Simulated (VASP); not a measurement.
# ScBPt3 (Pm-3m) in VASP: notebook, part 2 of 2

VASP 6.6.1. The steps go on from the part before.

### Step 4. Relaxation of cell and atoms, LDA, target pressure 10 GPa, at which the enthalpy is minimised

File INCAR:

```
ALGO     = Normal         # electronic algorithm
EDIFF    = 1E-7           # SCF threshold, eV
EDIFFG   = -0.01          # ionic threshold
ENCUT    = 600            # plane-wave cutoff, eV
IBRION   = 2              # ionic algorithm
ISIF     = 3              # what is computed and relaxed
ISMEAR   = -1             # smearing method
LASPH    = T              # aspherical terms in the spheres
LCHARG   = F              # write CHGCAR
LREAL    = F              # projectors in reciprocal space
LWAVE    = F              # write WAVECAR
NELM     = 60             # most SCF steps
NSW      = 80             # ionic steps
PREC     = Accurate       # precision mode
PSTRESS  = 100.0        
SIGMA    = 0.1            # smearing width, eV
```

File KPOINTS:

```
k-points
0
Gamma
  6 6 6
```

File POSCAR:

```
ScBPt3
1.0
    4.2621560000      0.0000000000      0.0000000000
    0.0000000000      4.2621560000      0.0000000000
    0.0000000000      0.0000000000      4.2621560000
Sc B Pt
1 1 3
Direct
    0.0000000000      0.0000000000      0.0000000000
    0.5000000000      0.5000000000      0.5000000000
    0.0000000000      0.5000000000      0.5000000000
    0.5000000000      0.5000000000      0.0000000000
    0.5000000000      0.0000000000      0.5000000000
```

Potentials or basis: VASP PAW LDA potentials, release 64 (Sc_sv, B, Pt).

The run is started by

```bash
$ cat potpaw_LDA.64/Sc_sv/POTCAR potpaw_LDA.64/B/POTCAR potpaw_LDA.64/Pt/POTCAR > POTCAR
$ mpirun -np 1 vasp_std > vasp.out
```

OUTCAR:

```text
EDIFF = 1E-7
   EDIFFG = -0.01
   ENCUT = 600
   IBRION = 2
   ISIF = 3
   ISMEAR = -1
   LASPH = T
   LREAL = F
   NELM = 60
   NSW = 80
   PREC = Accurate
   PSTRESS = 100.0

 ion  position               nearest neighbor table
   1  0.000  0.000  0.000-   3 3.01   4 3.01   5 3.01   3 3.01   5 3.01   3 3.01   4 3.01   3 3.01
                             4 3.01   5 3.01   5 3.01   4 3.01
   2  0.500  0.500  0.500-   3 2.13   4 2.13   5 2.13   4 2.13   5 2.13   3 2.13
   3  0.000  0.500  0.500-   2 2.13   2 2.13   4 3.01   5 3.01   1 3.01   4 3.01   1 3.01   5 3.01
                             1 3.01   1 3.01   4 3.01   5 3.01   4 3.01   5 3.01
   4  0.500  0.500  0.000-   2 2.13   2 2.13   3 3.01   5 3.01   1 3.01   3 3.01   5 3.01   1 3.01
                             5 3.01   5 3.01   1 3.01   3 3.01   3 3.01   1 3.01
   5  0.500  0.000  0.500-   2 2.13   2 2.13   3 3.01   4 3.01   1 3.01   4 3.01   1 3.01   3 3.01
                             4 3.01   4 3.01   1 3.01   3 3.01   1 3.01   3 3.01

  LATTYP: Found a simple cubic cell.
 ALAT       =     4.2621560000

  Lattice vectors:

 A1 = (   4.2621560000,   0.0000000000,   0.0000000000)
 A2 = (   0.0000000000,   4.2621560000,   0.0000000000)
 A3 = (   0.0000000000,   0.0000000000,   4.2621560000)

Analysis of symmetry for initial positions (statically):
=====================================================================
 Subroutine PRICEL returns:
 Original cell was already a primitive cell.

 Routine SETGRP: Setting up the symmetry group for a
 simple cubic supercell.

 Subroutine GETGRP returns: Found 48 space group operations
 (whereof 48 operations were pure point group operations)
 out of a pool of 48 trial point group operations.

The static configuration has the point symmetry O_h .

Analysis of symmetry for dynamics (positions and initial velocities):
=====================================================================
 Subroutine PRICEL returns:
 Original cell was already a primitive cell.

 Routine SETGRP: Setting up the symmetry group for a
 simple cubic supercell.

 Subroutine GETGRP returns: Found 48 space group operations
 (whereof 48 operations were pure point group operations)
 out of a pool of 48 trial point group operations.

The dynamic configuration has the point symmetry O_h .

 Subroutine INISYM returns: Found 48 space group operations
 (whereof 48 operations are pure point group operations),
 and found     1 'primitive' translations

----------------------------------------------------------------------------------------

                                     Primitive cell

  volume of cell :      77.4262

  direct lattice vectors                    reciprocal lattice vectors
     4.262156000  0.000000000  0.000000000     0.234623041  0.000000000  0.000000000
     0.000000000  4.262156000  0.000000000     0.000000000  0.234623041  0.000000000
     0.000000000  0.000000000  4.262156000     0.000000000  0.000000000  0.234623041

  length of vectors
     4.262156000  4.262156000  4.262156000     0.234623041  0.234623041  0.234623041

  position of ions in fractional coordinates (direct lattice)
     0.000000000  0.000000000  0.000000000
     0.500000000  0.500000000  0.500000000
     0.000000000  0.500000000  0.500000000
     0.500000000  0.500000000  0.000000000
     0.500000000  0.000000000  0.500000000

  ion indices of the primitive-cell ions
   primitive index   ion index
                 1           1
                 2           2
                 3           3
                 4           4
                 5           5

[... 46 lines left out ...]
  0.500000  0.500000  0.333333      6.000000
  0.500000  0.500000  0.500000      1.000000
   k-points           NKPTS =     20   k-points in BZ     NKDIM =     20   number of bands    NBANDS=     26
   number of dos      NEDOS =    301   number of ions     NIONS =      5
   total plane-waves  NPLWV =  46656
   dimension x,y,z NGX =    36 NGY =   36 NGZ =   36
   dimension x,y,z NGXF=    72 NGYF=   72 NGZF=   72
   ions per type =               1   1   3
   NGX,Y,Z   is equivalent  to a cutoff of  14.04, 14.04, 14.04 a.u.
   NGXF,Y,Z  is equivalent  to a cutoff of  28.08, 28.08, 28.08 a.u.
 SYSTEM =  unknown system
   PREC   = accura    normal or accurate (medium, high low for compatibility)
   ISTART =      0    job   : 0-new  1-cont  2-samecut
   ICHARG =      2    charge: 1-file 2-atom 10-const
   ISPIN  =      1    spin polarized calculation?
   LNONCOLLINEAR =      F non collinear calculations
   LSORBIT =      F    spin-orbit coupling
   LASPH  =      T    aspherical Exc in radial PAW
   ENCUT  =  600.0 eV  44.10 Ry    6.64 a.u.   8.51  8.51  8.51*2*pi/ulx,y,z
   NELM   =     60;   NELMIN=  2; NELMDL= -5     # of ELM steps
   EDIFF  = 0.1E-06   stopping-criterion for ELM
   LREAL  =      F    real-space projection
   EDIFFG = -.1E-01   stopping-criterion for IOM
   NSW    =     80    number of steps for IOM
   IBRION =      2    ionic relax: 0-MD 1-quasi-New 2-CG
   NFREE  =      1    steps in history (QN), initial steepest desc. (CG)
   ISIF   =      3    stress and relaxation
   ISYM   =      2    0-nonsym 1-usesym 2-fastsym
   POTIM  = 0.5000    time-step for ionic-motion
   TEBEG  =    0.0;   TEEND  =   0.0 temperature during run
   PSTRESS=  100.0 pullay stress
   NELECT =      44.0000    total number of electrons
   NUPDOWN=      -1.0000    fix difference up-down
   EMIN   =  10.00;   EMAX   =-10.00  energy-range for DOS
   EFERMI =   0.00;   METHOD = LEGACY
   ISMEAR =    -1;   SIGMA  =   0.10  broadening in eV -4-tet -1-fermi 0-gaus
   EFERMI_NEDOS =   21; number of points for ismear=-14 and -15
   IALGO  =     38    algorithm
   IMIX   =      4    mixing-type and parameters
     AMIX     =   0.40;   BMIX     =  1.00
     AMIX_MAG =   1.60;   BMIX_MAG =  1.00
  volume/ion in A,a.u.               =      15.49       104.50
  Fermi-wavevector in a.u.,A,eV,Ry     =   1.356010  2.562488 25.017909  1.838764
  Thomas-Fermi vector in A             =   2.483050
   LORBIT       =      0    0 simple, 1 ext, 2 COOP (PROOUT), +10 PAW based schemes
   GGA     = CA    functional components
   LHFCALC =     F    Hartree Fock is set to
   AEXX    =    0.0000 exact exchange contribution
   IVDW    =     0    specifies the selected vdW correction
   LEPSILON=     F    determine dielectric tensor
   LRPA    =     F    only Hartree local field effects (RPA)
 conjugate gradient relaxation of ions
 non-spin polarized calculation
  energy-cutoff  :      600.00
  volume of cell :       77.43
 maximum number of plane-waves:      2605
 NGX is ok and might be reduce to    36
   NGX = 17   NGY = 17   NGZ = 17

--------------------------------------- Ionic step        1  -------------------------------------------

 number of electron      44.0000005 magnetization

 Free energy of the ion-electron system (eV)
  ---------------------------------------------------
  ext. energy  EPLUGINS =         0.00000000
  ---------------------------------------------------
  free energy    TOTEN  =       -39.71803669 eV

  energy without entropy =      -39.61241939  energy(sigma->0) =      -39.66522804

------------------------ aborting loop because EDIFF is reached ----------------------------------------

  FORCE on cell =-STRESS in cart. coord.  units (eV):
  Direction    XX          YY          ZZ          XY          YZ          ZX
  --------------------------------------------------------------------------------------
  -------------------------------------------------------------------------------------
  Total       -5.2690052     -5.2690052     -5.2690052      0.0000000      0.0000000     -0.0000000
  in kB     -109.0312988   -109.0312988   -109.0312988      0.0000000      0.0000000     -0.0000000
  external PRESSURE =    -209.0312988 kB  Pullay stress =     100.0000000 kB
[... 69 lines left out ...]
--------------------------------------- Ionic step        3  -------------------------------------------

 number of electron      43.9999996 magnetization

 E-fermi :   9.9956     XC(G=0): -12.8849

 val. band max:        9.9703721227   @ k =   0.3333   0.1667   0.1667
 cond. band min:      10.1268383154   @ k =   0.5000   0.1667   0.1667
 fundamental gap:      0.1564661927
 Fermi energy:         9.9955782802

 k-point     1 :       0.0000    0.0000    0.0000
  band No.  band energies     occupation
      1     -39.9577      2.00000
      2     -18.9094      2.00000
      3     -18.9094      2.00000
      4     -18.9094      2.00000
      5      -2.9727      2.00000
      6       2.1560      2.00000
[... 650 lines left out ...]
--------------------------------------- Ionic step        5  -------------------------------------------

 number of electron      43.9999998 magnetization

 Free energy of the ion-electron system (eV)
  ---------------------------------------------------
  ext. energy  EPLUGINS =         0.00000000
  ---------------------------------------------------
  free energy    TOTEN  =       -39.78211236 eV

  energy without entropy =      -39.68052892  energy(sigma->0) =      -39.73132064

 E-fermi :  10.1142     XC(G=0): -12.9242

 val. band max:       10.0881382461   @ k =   0.3333   0.1667   0.1667
 cond. band min:      10.2429810638   @ k =   0.5000   0.1667   0.1667
 fundamental gap:      0.1548428177
 Fermi energy:        10.1141620574

 k-point     1 :       0.0000    0.0000    0.0000
  band No.  band energies     occupation
      1     -39.8266      2.00000
      2     -18.7814      2.00000
      3     -18.7814      2.00000
      4     -18.7814      2.00000
      5      -2.9381      2.00000
      6       2.2097      2.00000
[... 605 lines left out ...]
  energy  without entropy=      -39.6805289225  energy(sigma->0) =      -39.73132064

  enthalpy is  TOTEN    =       -35.4026397397 eV   P V=        4.3794726229

 reached required accuracy - stopping structural energy minimisation
```

Wall time 75 s (1 thread of Intel Xeon 6975P-C (Granite Rapids), shared host); peak memory 0.22 GiB.

Results:

- Free energy: -39.7821 eV
- Relaxed volume: 14.03 Å³/atom
- Relaxed cell: a = 4.125 Å, b = 4.125 Å, c = 4.125 Å, α = 90.00°, β = 90.00°, γ = 90.00°
- Space group after relaxing (to 0.1 Å): Pm-3m (No. 221)
- Energy change on relaxing (the run minimises the enthalpy): -12.8 meV/atom
- Ionic steps: 5
- Pressure after relaxing: 10.0 GPa
- Band gap on the k mesh: zero (bands 22 and 23 overlap by 1.34 eV)

Step by step:
```tsv
step	energy change (eV)	largest force (eV/Å)	pressure (GPa)	volume (Å³)
1	0.0000	0.0000	-10.90	77.43
2	3.7864	0.0000	98.33	56.92
3	-0.0931	0.0000	8.15	70.68
4	-0.0725	0.0000	9.52	70.30
5	-0.0641	0.0000	10.04	70.17
```

Final structure:
```xyz
5
Lattice="4.1246 0.0000 0.0000 0.0000 4.1246 0.0000 0.0000 0.0000 4.1246" Properties=species:S:1:pos:R:3 pbc="T T T"
Sc    0.0000    0.0000    0.0000
B     2.0623    2.0623    2.0623
Pt    0.0000    2.0623    2.0623
Pt    2.0623    2.0623    0.0000
Pt    2.0623    0.0000    2.0623
```

Caveat: the cell is relaxed towards a set pressure, so the run minimises the enthalpy, not the energy; the highest band is partly filled, so the run has too few bands; spin-orbit coupling is left out, which moves the levels of the heavy elements.

### Step 5. The runs side by side

| cell | gap on the mesh (eV) | pressure (GPa) |
| --- | --- | --- |
| relaxed to 2 GPa | none | 1.9 |
| relaxed to 5 GPa | none | 5.0 |
| relaxed to 10 GPa | none | 10.0 |

Alike in all rows: task relaxation of cell and atoms; level LDA; potentials or basis VASP PAW LDA potentials, release 64 (Sc_sv, B, Pt); no spin polarisation; k mesh 6 × 6 × 6; cutoff (eV) 600; smearing fermi-dirac 0.1 eV.

Caveats: the cell is relaxed towards a set pressure, so the run minimises the enthalpy, not the energy; the highest band is partly filled, so the run has too few bands; spin-orbit coupling is left out, which moves the levels of the heavy elements.

Absolute energies hang on the potentials; compare differences alone.

The gap in the log of VASP goes by the Fermi energy; the results here count the filled bands.